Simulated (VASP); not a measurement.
# SmCoAsF (P4/nmm) in VASP: single point with r2SCAN

Aim: the single point of SmCoAsF with r2SCAN.

All numbers are computed with VASP 6.6.1; they aren't measurements. Logs are shortened: lines on timing, memory, paths and dates and some standing lists are left out, and cuts for length are marked.

### 1 The crystal as given

It takes space group P4/nmm (No. 129, tetragonal). Conventional cell: a = 3.956 Å, b = 3.956 Å, c = 8.246 Å, α = 90.00°, β = 90.00°, γ = 90.00°. Around Sm (site symmetry 4mm) lie 4 F at 2.29 Å. Around Co (site symmetry -4m2) lie 4 As at 2.36 Å. As (site symmetry 4mm) is surrounded by 4 Co at 2.36 Å. Around F (site symmetry -4m2) lie 4 Sm at 2.29 Å.

### 2 Single point, r2SCAN, collinear spin, typed start

Input file POSCAR:

```
SmCoAsF
1.0
    3.9555400000      0.0000000000      0.0000000000
    0.0000000000      3.9555400000      0.0000000000
    0.0000000000      0.0000000000      8.2462300000
Sm Co As F
2 2 2 2
Direct
    0.5000000000      0.0000000000      0.1396400000
    0.0000000000      0.5000000000      0.8603600000
    0.0000000000      0.0000000000      0.5000000000
    0.5000000000      0.5000000000      0.5000000000
    0.5000000000      0.0000000000      0.6560200000
    0.0000000000      0.5000000000      0.3439800000
    0.0000000000      0.0000000000      0.0000000000
    0.5000000000      0.5000000000      0.0000000000
```

Input file INCAR.step1:

```
PREC     = Accurate       # precision mode
ENCUT    = 520            # plane-wave cutoff, eV
ISMEAR   = 0              # smearing method
SIGMA    = 0.1            # smearing width, eV
LREAL    = False          # projectors in reciprocal space
LASPH    = True           # aspherical terms in the spheres
NELM     = 150            # most SCF steps
ISPIN    = 2              # spin polarisation
MAGMOM   = 5 5 -3 -3 0 0 0 0 # initial moments
LMAXMIX  = 6              # l up to which the mixer works
NBANDS   = 51             # bands
GGA      = PE             # functional
ALGO     = Normal         # electronic algorithm
EDIFF    = 1E-4           # SCF threshold, eV
LWAVE    = True           # write WAVECAR
LCHARG   = False          # write CHGCAR
```

Input file INCAR.step2:

```
PREC     = Accurate       # precision mode
ENCUT    = 520            # plane-wave cutoff, eV
EDIFF    = 1E-7           # SCF threshold, eV
ISMEAR   = 0              # smearing method
SIGMA    = 0.1            # smearing width, eV
LREAL    = False          # projectors in reciprocal space
LASPH    = True           # aspherical terms in the spheres
NELM     = 150            # most SCF steps
ALGO     = Normal         # electronic algorithm
ISIF     = 2              # what is computed and relaxed
LWAVE    = False          # write WAVECAR
LCHARG   = False          # write CHGCAR
ISPIN    = 2              # spin polarisation
MAGMOM   = 5 5 -3 -3 0 0 0 0 # initial moments
LORBIT   = 11             # projections on sites
LMAXMIX  = 6              # l up to which the mixer works
METAGGA  = R2SCAN         # meta-GGA
LMIXTAU  = True         
NBANDS   = 51             # bands
ISTART   = 1
```

Input file KPOINTS:

```
Automatic mesh
0
Gamma
  4 4 2
```

Potentials or basis: VASP PAW PBE potentials, release 64 (Sm, Co, As, F).

Started as:

```bash
> cat potpaw_PBE.64/Sm/POTCAR potpaw_PBE.64/Co/POTCAR potpaw_PBE.64/As/POTCAR potpaw_PBE.64/F/POTCAR > POTCAR
> cp INCAR.step1 INCAR
> mpirun -np 1 vasp_std > vasp.out
> cp INCAR.step2 INCAR
> mpirun -np 1 vasp_std > vasp.out
```

OUTCAR:

```text
PREC = Accurate
   ENCUT = 520
   EDIFF = 1E-7
   ISMEAR = 0
   LREAL = False
   LASPH = True
   NELM = 150
   ISIF = 2
   ISPIN = 2
   LORBIT = 11
   METAGGA = R2SCAN
   ISTART = 1

 ion  position               nearest neighbor table
   1  0.500  0.000  0.140-   7 2.29   8 2.29   8 2.29   7 2.29
   2  0.000  0.500  0.860-   7 2.29   8 2.29   7 2.29   8 2.29
   3  0.000  0.000  0.500-   5 2.36   6 2.36   6 2.36   5 2.36   4 2.80   4 2.80   4 2.80   4 2.80

   4  0.500  0.500  0.500-   5 2.36   6 2.36   5 2.36   6 2.36   3 2.80   3 2.80   3 2.80   3 2.80

   5  0.500  0.000  0.656-   3 2.36   4 2.36   4 2.36   3 2.36
   6  0.000  0.500  0.344-   3 2.36   4 2.36   3 2.36   4 2.36
   7  0.000  0.000  0.000-   1 2.29   2 2.29   2 2.29   1 2.29
   8  0.500  0.500  0.000-   1 2.29   2 2.29   1 2.29   2 2.29

  LATTYP: Found a simple tetragonal cell.
 ALAT       =     3.9555400000
 C/A-ratio  =     2.0847292658

  Lattice vectors:

 A1 = (   3.9555400000,   0.0000000000,   0.0000000000)
 A2 = (   0.0000000000,   3.9555400000,   0.0000000000)
 A3 = (   0.0000000000,   0.0000000000,   8.2462300000)

Analysis of symmetry for initial positions (statically):
=====================================================================
 Subroutine PRICEL returns:
 Original cell was already a primitive cell.

 Routine SETGRP: Setting up the symmetry group for a
 simple tetragonal supercell.

 Subroutine GETGRP returns: Found 16 space group operations
 (whereof  8 operations were pure point group operations)
 out of a pool of 16 trial point group operations.

The static configuration has the point symmetry D_2d.
 The point group associated with its full space group is D_4h.

Analysis of symmetry for dynamics (positions and initial velocities):
=====================================================================
 Subroutine PRICEL returns:
 Original cell was already a primitive cell.

 Routine SETGRP: Setting up the symmetry group for a
 simple tetragonal supercell.

 Subroutine GETGRP returns: Found 16 space group operations
 (whereof  8 operations were pure point group operations)
 out of a pool of 16 trial point group operations.

The dynamic configuration has the point symmetry D_2d.
 The point group associated with its full space group is D_4h.

Analysis of structural, dynamic, and magnetic symmetry:
=====================================================================
 Subroutine PRICEL returns:
 Original cell was already a primitive cell.

 Routine SETGRP: Setting up the symmetry group for a
 simple tetragonal supercell.

 Subroutine GETGRP returns: Found 16 space group operations
 (whereof  8 operations were pure point group operations)
 out of a pool of 16 trial point group operations.

The overall configuration has the point symmetry D_2d.
 The point group associated with its full space group is D_4h.

 Subroutine INISYM returns: Found 16 space group operations
 (whereof  8 operations are pure point group operations),
 and found     1 'primitive' translations

----------------------------------------------------------------------------------------

                                     Primitive cell

  volume of cell :     129.0230

  direct lattice vectors                    reciprocal lattice vectors
     3.955540000  0.000000000  0.000000000     0.252809983  0.000000000  0.000000000
     0.000000000  3.955540000  0.000000000     0.000000000  0.252809983  0.000000000
     0.000000000  0.000000000  8.246230000     0.000000000  0.000000000  0.121267537

  length of vectors
     3.955540000  3.955540000  8.246230000     0.252809983  0.252809983  0.121267537

  position of ions in fractional coordinates (direct lattice)
[... 61 lines left out ...]
   number of dos      NEDOS =    301   number of ions     NIONS =      8
   total plane-waves  NPLWV =  57600
   dimension x,y,z NGX =    30 NGY =   30 NGZ =   64
   dimension x,y,z NGXF=    60 NGYF=   60 NGZF=  128
   ions per type =               2   2   2   2
   NGX,Y,Z   is equivalent  to a cutoff of  12.61, 12.61, 12.90 a.u.
   NGXF,Y,Z  is equivalent  to a cutoff of  25.22, 25.22, 25.81 a.u.
 SYSTEM =  unknown system
   PREC   = accura    normal or accurate (medium, high low for compatibility)
   ISTART =      1    job   : 0-new  1-cont  2-samecut
   ICHARG =      0    charge: 1-file 2-atom 10-const
   ISPIN  =      2    spin polarized calculation?
   LNONCOLLINEAR =      F non collinear calculations
   LSORBIT =      F    spin-orbit coupling
   LASPH  =      T    aspherical Exc in radial PAW
   ENCUT  =  520.0 eV  38.22 Ry    6.18 a.u.   7.35  7.35 15.33*2*pi/ulx,y,z
   NELM   =    150;   NELMIN=  2; NELMDL=  0     # of ELM steps
   EDIFF  = 0.1E-06   stopping-criterion for ELM
   LREAL  =      F    real-space projection
   EDIFFG = 0.1E-05   stopping-criterion for IOM
   NSW    =      0    number of steps for IOM
   IBRION =     -1    ionic relax: 0-MD 1-quasi-New 2-CG
   NFREE  =      0    steps in history (QN), initial steepest desc. (CG)
   ISIF   =      2    stress and relaxation
   ISYM   =      2    0-nonsym 1-usesym 2-fastsym
   POTIM  = 0.5000    time-step for ionic-motion
   TEBEG  =    0.0;   TEEND  =   0.0 temperature during run
   PSTRESS=    0.0 pullay stress
   NELECT =      74.0000    total number of electrons
   NUPDOWN=      -1.0000    fix difference up-down
   EMIN   =  10.00;   EMAX   =-10.00  energy-range for DOS
   EFERMI =   0.00;   METHOD = LEGACY
   ISMEAR =     0;   SIGMA  =   0.10  broadening in eV -4-tet -1-fermi 0-gaus
   EFERMI_NEDOS =   21; number of points for ismear=-14 and -15
   IALGO  =     38    algorithm
   IMIX   =      4    mixing-type and parameters
     AMIX     =   0.40;   BMIX     =  1.00
     AMIX_MAG =   1.60;   BMIX_MAG =  1.00
  volume/ion in A,a.u.               =      16.13       108.84
  Fermi-wavevector in a.u.,A,eV,Ry     =   1.360180  2.570368 25.172000  1.850090
  Thomas-Fermi vector in A             =   2.486864
   LORBIT       =     11    0 simple, 1 ext, 2 COOP (PROOUT), +10 PAW based schemes
   METAGGA = R2SCAN    functional components
   LHFCALC =     F    Hartree Fock is set to
   AEXX    =    0.0000 exact exchange contribution
   IVDW    =     0    specifies the selected vdW correction
   LEPSILON=     F    determine dielectric tensor
   LRPA    =     F    only Hartree local field effects (RPA)
 spin polarized calculation
 Gauss-broadening in eV      SIGMA  =   0.10
  energy-cutoff  :      520.00
  volume of cell :      129.02
 maximum number of plane-waves:      3527
 NGX is ok and might be reduce to    30
   NGX = 15   NGY = 15   NGZ = 31

 number of electron      73.9999963 magnetization      11.0102636

 Free energy of the ion-electron system (eV)
  ---------------------------------------------------
  ext. energy  EPLUGINS =         0.00000000
  ---------------------------------------------------
  free energy    TOTEN  =      -150.40826531 eV

  energy without entropy =     -150.35830699  energy(sigma->0) =     -150.38328615

 E-fermi :   6.3834     XC(G=0): -11.7721

 val. band max:        6.3590417686   @ k =   0.2500   0.2500   0.0000
 cond. band min:       6.4015637059   @ k =   0.0000   0.0000   0.0000
 fundamental gap:      0.0425219372
 Fermi energy:         6.3833719082

 spin component 1

 k-point     1 :       0.0000    0.0000    0.0000
  band No.  band energies     occupation
      1     -35.6362      1.00000
      2     -35.4842      1.00000
      3     -22.9540      1.00000
      4     -22.5773      1.00000
      5     -14.9558      1.00000
      6     -14.9558      1.00000
[... 613 lines left out ...]
     48       7.2799      0.00000
     49       9.4695      0.00000
 Fermi energy:         6.3833719082

 spin component 2

 k-point     1 :       0.0000    0.0000    0.0000
  band No.  band energies     occupation
      1     -32.7112      1.00000
      2     -32.4724      1.00000
      3     -22.8094      1.00000
      4     -22.5927      1.00000
      5     -12.9915      1.00000
      6     -12.9915      1.00000
[... 613 lines left out ...]
     48      11.2696      0.00000
     49      11.3437      0.00000
 [bands above 49 left out]

------------------------ aborting loop because EDIFF is reached ----------------------------------------

  FORCE on cell =-STRESS in cart. coord.  units (eV):
  Direction    XX          YY          ZZ          XY          YZ          ZX
  --------------------------------------------------------------------------------------
  -------------------------------------------------------------------------------------
  Total        5.2675839      5.2675839      2.1238972      0.0000000      0.0000000      0.0000000
  in kB       65.4116397     65.4116397     26.3740650      0.0000000      0.0000000      0.0000000
  external PRESSURE =      52.3991148 kB  Pullay stress =       0.0000000 kB

 VOLUME and BASIS-vectors are now :
 -----------------------------------------------------------------------------
  energy-cutoff  :      520.00
  volume of cell :      129.02
      direct lattice vectors                 reciprocal lattice vectors
     3.955540000  0.000000000  0.000000000     0.252809983  0.000000000  0.000000000
     0.000000000  3.955540000  0.000000000     0.000000000  0.252809983  0.000000000
     0.000000000  0.000000000  8.246230000     0.000000000  0.000000000  0.121267537

 POSITION                                       TOTAL-FORCE (eV/Angst)
 -----------------------------------------------------------------------------------
      1.97777      0.00000      1.15150         0.000000      0.000000      3.986527
      0.00000      1.97777      7.09473        -0.000000      0.000000     -3.986527
      0.00000      0.00000      4.12312         0.000000      0.000000      0.000000
      1.97777      1.97777      4.12312         0.000000     -0.000000      0.000000
      1.97777      0.00000      5.40969         0.000000      0.000000     -0.387843
      0.00000      1.97777      2.83654         0.000000      0.000000      0.387843
      0.00000      0.00000      0.00000         0.000000     -0.000000      0.000000
      1.97777      1.97777      0.00000         0.000000      0.000000      0.000000
 -----------------------------------------------------------------------------------
    total drift:                                0.000000      0.000000      0.000000

  FREE ENERGIE OF THE ION-ELECTRON SYSTEM (eV)
  ---------------------------------------------------
  free  energy   TOTEN  =      -150.4082653110 eV

  energy  without entropy=     -150.3583069867  energy(sigma->0) =     -150.38328615

 total charge

# of ion       s       p       d       f       tot
--------------------------------------------------
    1        2.037   5.762   0.359   5.612  13.770
    2        2.037   5.762   0.359   5.612  13.770
    3        0.411   0.474   7.428   0.000   8.313
    4        0.411   0.474   7.428   0.000   8.313
    5        1.191   1.613   0.076   0.000   2.880
    6        1.191   1.613   0.076   0.000   2.880
    7        1.748   4.454   0.000   0.000   6.203
    8        1.748   4.454   0.000   0.000   6.203
--------------------------------------------------
tot         10.775  24.607  15.726  11.223  62.331

 magnetization (x)

# of ion       s       p       d       f       tot
--------------------------------------------------
    1       -0.033  -0.165   0.063   5.538   5.404
    2       -0.033  -0.165   0.063   5.538   5.404
    3       -0.005   0.015  -0.374   0.000  -0.363
    4       -0.005   0.015  -0.374   0.000  -0.363
    5       -0.004  -0.015   0.008   0.000  -0.010
    6       -0.004  -0.015   0.008   0.000  -0.010
    7       -0.002  -0.010   0.000   0.000  -0.011
    8       -0.002  -0.010   0.000   0.000  -0.011
--------------------------------------------------
tot         -0.085  -0.348  -0.604  11.076  10.039
```

Wall time 13 min (1 thread of Intel Xeon 6975P-C (Granite Rapids), shared host); peak memory 0.38 GiB.

Results:

```
Free energy                                           : -150.4083 eV
Pressure                                              : 5.2 GPa
Largest force                                         : 3.987 eV/Å
Band gap on the k mesh                                : none (metal or under the smearing width)
Net moment                                            : 11.01 μB per cell
Site moments                                          : Sm +5.40; Co -0.36; As -0.01; F -0.01 μB
Valence electrons inside the program's atomic spheres : Sm 13.77; Co 8.31; As 2.88; F 6.20
```

Forces in eV/Å, atoms in the order of the input:
```
Sm   0.000  0.000  3.987
Sm   0.000  0.000 -3.987
Co   0.000  0.000  0.000
Co   0.000  0.000  0.000
As   0.000  0.000 -0.388
As   0.000  0.000  0.388
F    0.000  0.000  0.000
F    0.000  0.000  0.000
```

Levels at points of the mesh, in eV from the Fermi level:
Spin up:
```csv
k point,band 39,band 40,band 41,band 42,band 43,band 44,band 45,band 46
"(0.00, 0.00, 0.00)",-0.32,-0.24,-0.24,0.02,0.06,0.47,0.65,0.69
"(0.50, 0.00, 0.00)",-0.24,-0.24,-0.09,-0.09,0.59,0.59,0.85,0.85
"(0.50, 0.50, 0.00)",-0.29,-0.29,-0.26,-0.26,-0.07,-0.07,0.69,0.69
"(0.00, 0.00, 0.50)",-0.34,-0.22,-0.22,-0.04,0.39,0.40,0.65,0.69
"(0.50, 0.00, 0.50)",-0.25,-0.25,-0.08,-0.08,0.53,0.53,0.92,0.92
"(0.50, 0.50, 0.50)",-0.29,-0.29,-0.25,-0.25,-0.09,-0.09,0.68,0.68
```
Spin down:
```tsv
k point	band 29	band 30	band 31	band 32	band 33	band 34
(0.00, 0.00, 0.00)	-0.83	-0.63	-0.63	0.05	1.87	1.87
(0.50, 0.00, 0.00)	-1.46	-1.46	0.29	0.29	0.68	0.68
(0.50, 0.50, 0.00)	-1.19	-1.19	-1.09	-1.09	-0.44	-0.44
(0.00, 0.00, 0.50)	-0.83	-0.62	-0.62	0.20	1.83	1.83
(0.50, 0.00, 0.50)	-1.47	-1.47	0.45	0.45	0.70	0.70
(0.50, 0.50, 0.50)	-1.19	-1.19	-1.09	-1.09	-0.44	-0.44
```

Caveat: the k mesh is coarse (spacing up to 0.40 Å⁻¹), so the values aren't converged; the magnetic or orbital state may not be the lowest; the PAW data sets were made with another functional, which shifts forces and pressure a little; spin-orbit coupling is left out, which moves the levels of the heavy elements; without U or exact exchange the f levels are misplaced, which can close gaps and shift moments and volumes. With open d or f shells a metallic result of r2SCAN can be an artefact of self-interaction; +U or a hybrid may open a gap.
